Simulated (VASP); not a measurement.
Wanted: the native input for a VASP 6.6.1 run.

- Task: single point
- Functional: LDA
- Potentials or basis: VASP PAW LDA potentials, release 64 (Na_pv, Ni, O)
- Cutoff: 520 eV
- k mesh: 10 × 10 × 6
- Occupations: gaussian, width 0.02 eV
- Spin: collinear spin, typed start
- Starting moments: [0.0, 1.0, 0.0, 0.0] μB
- Dipole correction: no
- Further INCAR settings: ALGO = Fast; EDIFF = 1e-07; NBANDS = 26

The structure of NaNiO2 lies in POSCAR:

```
NaNiO2
1.0
    2.6412435040     -1.3991334713      0.0021773172
    2.6412435040      1.3991334713      0.0021773172
   -1.9311703885      0.0000000000      5.0527666270
Na Ni O
1 1 2
Direct
    0.5000000000      0.5000000000      0.5000000000
    0.0000000000      0.0000000000      0.0000000000
    0.2854437713      0.2854437713      0.8054633498
    0.7145562287      0.7145562287      0.1945366502
```

These files were run (other wordings do the same):

INCAR

```
SYSTEM = NaNiO2
ALGO     = Fast           ! electronic algorithm
EDIFF    = 1E-7           ! SCF threshold, eV
ENCUT    = 520            ! plane-wave cutoff, eV
GGA      = CA             ! functional
ISIF     = 2              ! what is computed and relaxed
ISMEAR   = 0              ! smearing method
ISPIN    = 2              ! spin polarisation
LASPH    = .TRUE.         ! aspherical terms in the spheres
LCHARG   = .TRUE.         ! write CHGCAR
LELF     = .TRUE.         ! ELF
LMAXMIX  = 4              ! l up to which the mixer works
LORBIT   = 11             ! projections on sites
LREAL    = .FALSE.        ! projectors in reciprocal space
LVHAR    = .TRUE.       
LWAVE    = .FALSE.        ! write WAVECAR
MAGMOM   = 0 1 0 0        ! initial moments
NBANDS   = 26             ! bands
NELM     = 150            ! most SCF steps
PREC     = Accurate       ! precision mode
SIGMA    = 0.02           ! smearing width, eV
```

KPOINTS

```
k-points
0
G
  10 10 6
  0 0 0
```

Potentials or basis: VASP PAW LDA potentials, release 64 (Na_pv, Ni, O).

Command:

```sh
$ cat potpaw_LDA.64/Na_pv/POTCAR potpaw_LDA.64/Ni/POTCAR potpaw_LDA.64/O/POTCAR > POTCAR
$ mpirun -np 1 vasp_std > vasp.out
```

Results of the run:

* Pressure: 0.5 GPa
* Largest force: 0.046 eV/Å
* Band gap on the k mesh: none (metal or under the smearing width)
* Net moment: 0.99 μB per cell
* Site moments: Na +0.01; Ni +0.66; O +0.13 μB
* Valence electrons inside the program's atomic spheres: Na 6.10; Ni 9.41; O 4.97

Caveat: a cell with one magnetic atom can't hold antiferromagnetic order, which such compounds often take; semilocal functionals often make such compounds metallic where correlation or magnetic order opens a gap, which also shifts bond lengths.

Wall time 2.5 min on 1 thread of Intel(R) Xeon(R) 6975P-C (Granite Rapids) (shared host), peak memory 0.33 GiB.
